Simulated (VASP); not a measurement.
# TaAgO3 (Pmm2) in VASP: a series of runs

TaAgO3 is run at these levels: r2SCAN; tasks: single point.

Program: VASP 6.6.1. These are calculated values, not measurements. Logs are shortened: lines on timing, memory, paths and dates and some standing lists are left out, and cuts for length are marked.

### Step 1. The cell of the first run

It takes space group Pmm2 (No. 25, orthorhombic). The conventional cell has a = 3.999 Å, b = 3.999 Å, c = 3.999 Å, α = 90.00°, β = 90.00°, γ = 90.00°. Within 2.6 Å of Ta (site symmetry mm2) lie 6 O at 2.00 Å. Within 3.7 Å of Ag (site symmetry mm2) lie 12 O at 2.81 to 2.85 Å and 8 Ta at 3.46 Å. Within 2.6 Å of O (site symmetry mm2) lie 2 Ta at 2.00 Å. O (site symmetry mm2) has 2 Ta at 2.00 Å within 2.6 Å. Within 2.6 Å of O (site symmetry mm2) lie 2 Ta at 2.00 Å.

### Step 2. Single point, r2SCAN

POSCAR

```
TaAgO3
1.0
    3.9993700000      0.0000000000      0.0000000000
    0.0000000000      3.9993700000      0.0000000000
    0.0000000000      0.0000000000      3.9993700000
Ta Ag O
1 1 3
Direct
    0.0000000000      0.0000000000      0.0000000000
    0.5000000000      0.5000000000      0.5000000000
    0.0000000000      0.0000000000      0.5000000000
    0.0062509845      0.5000000000      0.0000000000
    0.5000000000      0.0000000000      0.0000000000
```

INCAR.step1

```
SYSTEM = TaAgO3
PREC = Accurate ; ENCUT = 520
ISMEAR = 0 ; SIGMA = 0.01
LREAL = .False. ; LASPH = .True.
NELM = 100 ; NBANDS = 28
GGA = PE ; ALGO = Normal
EDIFF = 1E-4 ; LWAVE = .True.
LCHARG = .False.
```

INCAR.step2

```
SYSTEM = TaAgO3
PREC = Accurate ; ENCUT = 520
EDIFF = 1E-6 ; ISMEAR = 0
SIGMA = 0.01 ; LREAL = .False.
LASPH = .True. ; NELM = 100
ALGO = Normal ; ISIF = 2
LWAVE = .False. ; LCHARG = .True.
METAGGA = R2SCAN ; LMIXTAU = .True.
LELF = .True. ; LVHAR = .True.
NBANDS = 28 ; ISTART = 1
```

KPOINTS

```
Automatic mesh
0
Gamma
  3 3 3
  0 0 0
```

Potentials or basis: VASP PAW PBE potentials, release 64 (Ta_pv, Ag, O).

Run with:

```bash
> cat potpaw_PBE.64/Ta_pv/POTCAR potpaw_PBE.64/Ag/POTCAR potpaw_PBE.64/O/POTCAR > POTCAR
> cp INCAR.step1 INCAR
> mpirun -np 1 vasp_std > vasp.out
> cp INCAR.step2 INCAR
> mpirun -np 1 vasp_std > vasp.out
```

OUTCAR:

```text
SYSTEM = TaAgO3
   PREC = Accurate
   ENCUT = 520
   EDIFF = 1E-6
   ISMEAR = 0
   LREAL = .False.
   LASPH = .True.
   NELM = 100
   ISIF = 2
   METAGGA = R2SCAN
   ISTART = 1

 ion  position               nearest neighbor table
   1  0.000  0.000  0.000-   3 2.00   5 2.00   3 2.00   5 2.00   4 2.00   4 2.00   2 3.46   2 3.46
                             2 3.46   2 3.46   2 3.46   2 3.46   2 3.46   2 3.46
   2  0.500  0.500  0.500-   1 3.46   1 3.46   1 3.46   1 3.46   1 3.46   1 3.46   1 3.46   1 3.46

   3  0.000  0.000  0.500-   1 2.00   1 2.00
   4  0.006  0.500  0.000-   1 2.00   1 2.00
   5  0.500  0.000  0.000-   1 2.00   1 2.00

  LATTYP: Found a simple cubic cell.
 ALAT       =     3.9993700000

  Lattice vectors:

 A1 = (   3.9993700000,   0.0000000000,   0.0000000000)
 A2 = (   0.0000000000,   3.9993700000,   0.0000000000)
 A3 = (   0.0000000000,   0.0000000000,   3.9993700000)

Analysis of symmetry for initial positions (statically):
=====================================================================
 Subroutine PRICEL returns:
 Original cell was already a primitive cell.

 Routine SETGRP: Setting up the symmetry group for a
 simple cubic supercell.

 Subroutine GETGRP returns: Found  4 space group operations
 (whereof  4 operations were pure point group operations)
 out of a pool of 48 trial point group operations.

The static configuration has the point symmetry C_2v.

Analysis of symmetry for dynamics (positions and initial velocities):
=====================================================================
 Subroutine PRICEL returns:
 Original cell was already a primitive cell.

 Routine SETGRP: Setting up the symmetry group for a
 simple cubic supercell.

 Subroutine GETGRP returns: Found  4 space group operations
 (whereof  4 operations were pure point group operations)
 out of a pool of 48 trial point group operations.

The dynamic configuration has the point symmetry C_2v.

 Subroutine INISYM returns: Found  4 space group operations
 (whereof  4 operations are pure point group operations),
 and found     1 'primitive' translations

----------------------------------------------------------------------------------------

                                     Primitive cell
[... 70 lines left out ...]
 SYSTEM =  TaAgO3
   PREC   = accura    normal or accurate (medium, high low for compatibility)
   ISTART =      1    job   : 0-new  1-cont  2-samecut
   ICHARG =      0    charge: 1-file 2-atom 10-const
   ISPIN  =      1    spin polarized calculation?
   LNONCOLLINEAR =      F non collinear calculations
   LSORBIT =      F    spin-orbit coupling
   LASPH  =      T    aspherical Exc in radial PAW
   ENCUT  =  520.0 eV  38.22 Ry    6.18 a.u.   7.44  7.44  7.44*2*pi/ulx,y,z
   NELM   =    100;   NELMIN=  2; NELMDL=  0     # of ELM steps
   EDIFF  = 0.1E-05   stopping-criterion for ELM
   LREAL  =      F    real-space projection
[... 7 lines left out ...]
   TEBEG  =    0.0;   TEEND  =   0.0 temperature during run
   PSTRESS=    0.0 pullay stress
   NELECT =      40.0000    total number of electrons
   NUPDOWN=      -1.0000    fix difference up-down
   EMIN   =  10.00;   EMAX   =-10.00  energy-range for DOS
   EFERMI =   0.00;   METHOD = LEGACY
   ISMEAR =     0;   SIGMA  =   0.01  broadening in eV -4-tet -1-fermi 0-gaus
   EFERMI_NEDOS =   21; number of points for ismear=-14 and -15
   IALGO  =     38    algorithm
   IMIX   =      4    mixing-type and parameters
     AMIX     =   0.40;   BMIX     =  1.00
     AMIX_MAG =   1.60;   BMIX_MAG =  1.00
  volume/ion in A,a.u.               =      12.79        86.34
  Fermi-wavevector in a.u.,A,eV,Ry     =   1.399920  2.645465 26.664374  1.959776
  Thomas-Fermi vector in A             =   2.522932
   LORBIT       =      0    0 simple, 1 ext, 2 COOP (PROOUT), +10 PAW based schemes
   METAGGA = R2SCAN    functional components
   LHFCALC =     F    Hartree Fock is set to
   AEXX    =    0.0000 exact exchange contribution
   IVDW    =     0    specifies the selected vdW correction
   LEPSILON=     F    determine dielectric tensor
   LRPA    =     F    only Hartree local field effects (RPA)
 non-spin polarized calculation
 Gauss-broadening in eV      SIGMA  =   0.01
  energy-cutoff  :      520.00
  volume of cell :       63.97
 maximum number of plane-waves:      1743
 NGX is ok and might be reduce to    30
   NGX = 15   NGY = 15   NGZ = 15

 number of electron      39.9999971 magnetization

 Free energy of the ion-electron system (eV)
  ---------------------------------------------------
  ext. energy  EPLUGINS =         0.00000000
  ---------------------------------------------------
  free energy    TOTEN  =       -98.76997647 eV

  energy without entropy =      -98.76997647  energy(sigma->0) =      -98.76997647

 E-fermi :   3.0114     XC(G=0): -11.9449

 val. band max:        2.8848330368   @ k =   0.3333   0.3333   0.3333
 cond. band min:       5.3013945013   @ k =   0.0000   0.0000   0.0000
 fundamental gap:      2.4165614645
 Fermi energy:         3.0113994831

 k-point     1 :       0.0000    0.0000    0.0000
  band No.  band energies     occupation
      1     -32.7443      2.00000
      2     -32.7442      2.00000
      3     -32.7441      2.00000
      4     -15.9399      2.00000
      5     -15.1747      2.00000
      6     -15.1735      2.00000
[... 237 lines left out ...]
     27      13.5073      0.00000
     28      13.5327      0.00000

------------------------ aborting loop because EDIFF is reached ----------------------------------------

  FORCE on cell =-STRESS in cart. coord.  units (eV):
  Direction    XX          YY          ZZ          XY          YZ          ZX
  --------------------------------------------------------------------------------------
  -------------------------------------------------------------------------------------
  Total       -2.2678097     -2.2821132     -2.2712457      0.0000000      0.0000000      0.0000000
  in kB      -56.7992277    -57.1574707    -56.8852872      0.0000000      0.0000000      0.0000000
  external PRESSURE =     -56.9473285 kB  Pullay stress =       0.0000000 kB

 VOLUME and BASIS-vectors are now :
 -----------------------------------------------------------------------------
  energy-cutoff  :      520.00
  volume of cell :       63.97
      direct lattice vectors                 reciprocal lattice vectors
     3.999370000  0.000000000  0.000000000     0.250039381  0.000000000  0.000000000
     0.000000000  3.999370000  0.000000000     0.000000000  0.250039381  0.000000000
     0.000000000  0.000000000  3.999370000     0.000000000  0.000000000  0.250039381

 POSITION                                       TOTAL-FORCE (eV/Angst)
 -----------------------------------------------------------------------------------
      0.00000      0.00000      0.00000        -0.066777      0.000000      0.000000
      1.99968      1.99968      1.99968         0.000264      0.000000      0.000000
      0.00000      0.00000      1.99968        -0.032973      0.000000      0.000000
      0.02500      1.99968      0.00000        -0.040124      0.000000      0.000000
      1.99968      0.00000      0.00000         0.139611      0.000000      0.000000
 -----------------------------------------------------------------------------------
    total drift:                                0.003173     -0.000000      0.000001

  FREE ENERGIE OF THE ION-ELECTRON SYSTEM (eV)
  ---------------------------------------------------
  free  energy   TOTEN  =       -98.7699764686 eV

  energy  without entropy=      -98.7699764686  energy(sigma->0) =      -98.76997647
```

OSZICAR.step1:

```text
N       E                     dE             d eps       ncg     rms          rms(c)
DAV:   1     0.322373839641E+03    0.32237E+03   -0.21735E+04   448   0.142E+03
DAV:   2    -0.273182048503E+02   -0.34969E+03   -0.33831E+03   516   0.380E+02
DAV:   3    -0.475244126346E+02   -0.20206E+02   -0.20060E+02   544   0.931E+01
DAV:   4    -0.477164491666E+02   -0.19204E+00   -0.19193E+00   500   0.968E+00
DAV:   5    -0.477185118418E+02   -0.20627E-02   -0.20626E-02   496   0.963E-01    0.330E+01
DAV:   6    -0.395006194025E+02    0.82179E+01   -0.34051E+01   464   0.421E+01    0.123E+01
DAV:   7    -0.392445848676E+02    0.25603E+00   -0.17104E+00   448   0.109E+01    0.895E+00
DAV:   8    -0.391897953864E+02    0.54789E-01   -0.49369E-01   492   0.569E+00    0.274E+00
DAV:   9    -0.391696166132E+02    0.20179E-01   -0.34091E-02   488   0.150E+00    0.490E-01
DAV:  10    -0.391674694932E+02    0.21471E-02   -0.11945E-02   500   0.812E-01    0.910E-02
DAV:  11    -0.391674941529E+02   -0.24660E-04   -0.38038E-04   484   0.150E-01
   1 F= -.39167494E+02 E0= -.39167494E+02  d E =-.513069E-53
```

Wall time 60 s (1 thread of Intel Xeon Platinum 8259CL at 2.50GHz (Skylake/Cascade Lake), shared host); peak memory 0.18 GiB.

Results:

| Item | Value |
| --- | --- |
| Free energy | -98.7700 eV |
| Pressure | -5.7 GPa |
| Largest force | 0.140 eV/Å |
| Band gap on the k mesh | 2.42 eV (least direct gap 2.75 eV) |

Forces in eV/Å, atoms in the order of the input:
```
Ta  -0.067  0.000  0.000
Ag   0.000  0.000  0.000
O   -0.033  0.000  0.000
O   -0.040  0.000  0.000
O    0.140  0.000  0.000
```

Caveat: the k points lie up to 0.52 Å⁻¹ apart; the PAW data sets were made with another functional, which shifts forces and pressure a little; spin-orbit coupling is left out, which moves the levels of the heavy elements; an odd mesh through Γ misses points on the zone boundary, where band edges can lie.

### Step 3. Single point, r2SCAN

POSCAR: that of step 2 with these lines changed.

```diff
@@ -11,3 +11,3 @@
     0.0000000000      0.0000000000      0.5000000000
-    0.0062509845      0.5000000000      0.0000000000
+    0.0125019691      0.5000000000      0.0000000000
     0.5000000000      0.0000000000      0.0000000000
```

INCAR.step1

```
SYSTEM = TaAgO3
ALGO = Normal ; EDIFF = 1E-4
ENCUT = 520 ; GGA = PE
ISMEAR = 0 ; LASPH = .TRUE.
LCHARG = .FALSE. ; LREAL = .FALSE.
LWAVE = .TRUE. ; NBANDS = 28
NELM = 60 ; PREC = Accurate
SIGMA = 0.01
```

INCAR.step2

```
SYSTEM = TaAgO3
ALGO = Normal ; EDIFF = 1E-6
ENCUT = 520 ; ISIF = 2
ISMEAR = 0 ; ISTART = 1
LASPH = .TRUE. ; LCHARG = .FALSE.
LMIXTAU = .TRUE. ; LREAL = .FALSE.
LWAVE = .FALSE. ; METAGGA = R2SCAN
NBANDS = 28 ; NELM = 60
PREC = Accurate ; SIGMA = 0.01
```

KPOINTS

```
k-points
0
G
  3 3 3
  0 0 0
```

Potentials or basis: VASP PAW PBE potentials, release 64 (Ta_pv, Ag, O).

Run with:

```bash
> cat potpaw_PBE.64/Ta_pv/POTCAR potpaw_PBE.64/Ag/POTCAR potpaw_PBE.64/O/POTCAR > POTCAR
> cp INCAR.step1 INCAR
> mpirun -np 1 vasp_std > vasp.out
> cp INCAR.step2 INCAR
> mpirun -np 1 vasp_std > vasp.out
```

OUTCAR:

```text
SYSTEM = TaAgO3
   EDIFF = 1E-6
   ENCUT = 520
   ISIF = 2
   ISMEAR = 0
   ISTART = 1
   LASPH = .TRUE.
   LREAL = .FALSE.
   METAGGA = R2SCAN
   NELM = 60
   PREC = Accurate

 ion  position               nearest neighbor table
   1  0.000  0.000  0.000-   3 2.00   5 2.00   3 2.00   5 2.00   4 2.00   4 2.00   2 3.46   2 3.46
                             2 3.46   2 3.46   2 3.46   2 3.46   2 3.46   2 3.46
   2  0.500  0.500  0.500-   1 3.46   1 3.46   1 3.46   1 3.46   1 3.46   1 3.46   1 3.46   1 3.46

   3  0.000  0.000  0.500-   1 2.00   1 2.00
   4  0.013  0.500  0.000-   1 2.00   1 2.00
   5  0.500  0.000  0.000-   1 2.00   1 2.00

  LATTYP: Found a simple cubic cell.
 ALAT       =     3.9993700000

  Lattice vectors:

 A1 = (   3.9993700000,   0.0000000000,   0.0000000000)
 A2 = (   0.0000000000,   3.9993700000,   0.0000000000)
 A3 = (   0.0000000000,   0.0000000000,   3.9993700000)

Analysis of symmetry for initial positions (statically):
=====================================================================
 Subroutine PRICEL returns:
 Original cell was already a primitive cell.

 Routine SETGRP: Setting up the symmetry group for a
 simple cubic supercell.

 Subroutine GETGRP returns: Found  4 space group operations
 (whereof  4 operations were pure point group operations)
 out of a pool of 48 trial point group operations.

The static configuration has the point symmetry C_2v.

Analysis of symmetry for dynamics (positions and initial velocities):
=====================================================================
 Subroutine PRICEL returns:
 Original cell was already a primitive cell.

 Routine SETGRP: Setting up the symmetry group for a
 simple cubic supercell.

 Subroutine GETGRP returns: Found  4 space group operations
[... 108 lines left out ...]
   EFERMI_NEDOS =   21; number of points for ismear=-14 and -15
   IALGO  =     38    algorithm
   IMIX   =      4    mixing-type and parameters
     AMIX     =   0.40;   BMIX     =  1.00
     AMIX_MAG =   1.60;   BMIX_MAG =  1.00
  volume/ion in A,a.u.               =      12.79        86.34
  Fermi-wavevector in a.u.,A,eV,Ry     =   1.399920  2.645465 26.664374  1.959776
  Thomas-Fermi vector in A             =   2.522932
   LORBIT       =      0    0 simple, 1 ext, 2 COOP (PROOUT), +10 PAW based schemes
   METAGGA = R2SCAN    functional components
   LHFCALC =     F    Hartree Fock is set to
   AEXX    =    0.0000 exact exchange contribution
   IVDW    =     0    specifies the selected vdW correction
   LEPSILON=     F    determine dielectric tensor
   LRPA    =     F    only Hartree local field effects (RPA)
 non-spin polarized calculation
 Gauss-broadening in eV      SIGMA  =   0.01
  energy-cutoff  :      520.00
  volume of cell :       63.97
 maximum number of plane-waves:      1743
 NGX is ok and might be reduce to    30
   NGX = 15   NGY = 15   NGZ = 15

 number of electron      39.9999970 magnetization

 Free energy of the ion-electron system (eV)
  ---------------------------------------------------
  ext. energy  EPLUGINS =         0.00000000
  ---------------------------------------------------
  free energy    TOTEN  =       -98.76844264 eV

  energy without entropy =      -98.76844264  energy(sigma->0) =      -98.76844264

 E-fermi :   2.9661     XC(G=0): -11.9450

 val. band max:        2.8878974605   @ k =   0.3333   0.3333   0.3333
 cond. band min:       5.3017747190   @ k =   0.0000   0.0000   0.0000
 fundamental gap:      2.4138772585
 Fermi energy:         2.9661301972

 k-point     1 :       0.0000    0.0000    0.0000
  band No.  band energies     occupation
      1     -32.7448      2.00000
      2     -32.7446      2.00000
      3     -32.7439      2.00000
      4     -15.9403      2.00000
      5     -15.1753      2.00000
      6     -15.1709      2.00000
[... 237 lines left out ...]
     27      13.5239      0.00000
     28      13.5327      0.00000

------------------------ aborting loop because EDIFF is reached ----------------------------------------

  FORCE on cell =-STRESS in cart. coord.  units (eV):
  Direction    XX          YY          ZZ          XY          YZ          ZX
  --------------------------------------------------------------------------------------
  -------------------------------------------------------------------------------------
  Total       -2.2632880     -2.3197520     -2.2750481      0.0000000      0.0000000      0.0000000
  in kB      -56.6859775    -58.1001689    -56.9805214      0.0000000      0.0000000      0.0000000
  external PRESSURE =     -57.2555559 kB  Pullay stress =       0.0000000 kB

 VOLUME and BASIS-vectors are now :
 -----------------------------------------------------------------------------
  energy-cutoff  :      520.00
  volume of cell :       63.97
      direct lattice vectors                 reciprocal lattice vectors
     3.999370000  0.000000000  0.000000000     0.250039381  0.000000000  0.000000000
     0.000000000  3.999370000  0.000000000     0.000000000  0.250039381  0.000000000
     0.000000000  0.000000000  3.999370000     0.000000000  0.000000000  0.250039381

 POSITION                                       TOTAL-FORCE (eV/Angst)
 -----------------------------------------------------------------------------------
      0.00000      0.00000      0.00000        -0.129615      0.000000      0.000000
      1.99968      1.99968      1.99968        -0.000304      0.000000      0.000000
      0.00000      0.00000      1.99968        -0.064920      0.000000      0.000000
      0.05000      1.99968      0.00000        -0.084638      0.000000      0.000000
      1.99968      0.00000      0.00000         0.279476      0.000000      0.000000
 -----------------------------------------------------------------------------------
    total drift:                                0.002254     -0.000000     -0.000001

  FREE ENERGIE OF THE ION-ELECTRON SYSTEM (eV)
  ---------------------------------------------------
  free  energy   TOTEN  =       -98.7684426386 eV

  energy  without entropy=      -98.7684426386  energy(sigma->0) =      -98.76844264
```

It took 72 s on 1 thread of Intel Xeon Platinum 8259CL at 2.50GHz (Skylake/Cascade Lake), shared host; peak memory 0.17 GiB.

What came out:

```
Free energy            : -98.7684 eV
Pressure               : -5.7 GPa
Largest force          : 0.279 eV/Å
Band gap on the k mesh : 2.41 eV (least direct gap 2.75 eV)
```

Forces on the atoms (eV/Å):
```
Ta  -0.130  0.000  0.000
Ag   0.000  0.000  0.000
O   -0.065  0.000  0.000
O   -0.085  0.000  0.000
O    0.279  0.000  0.000
```

Stress tensor (GPa, compression positive):
```
-5.67  0.00  0.00
 0.00 -5.81  0.00
 0.00  0.00 -5.70
```

Caveat: the k points lie up to 0.52 Å⁻¹ apart; the PAW data sets were made with another functional, which shifts forces and pressure a little; spin-orbit coupling is left out, which moves the levels of the heavy elements; an odd mesh through Γ misses points on the zone boundary, where band edges can lie.
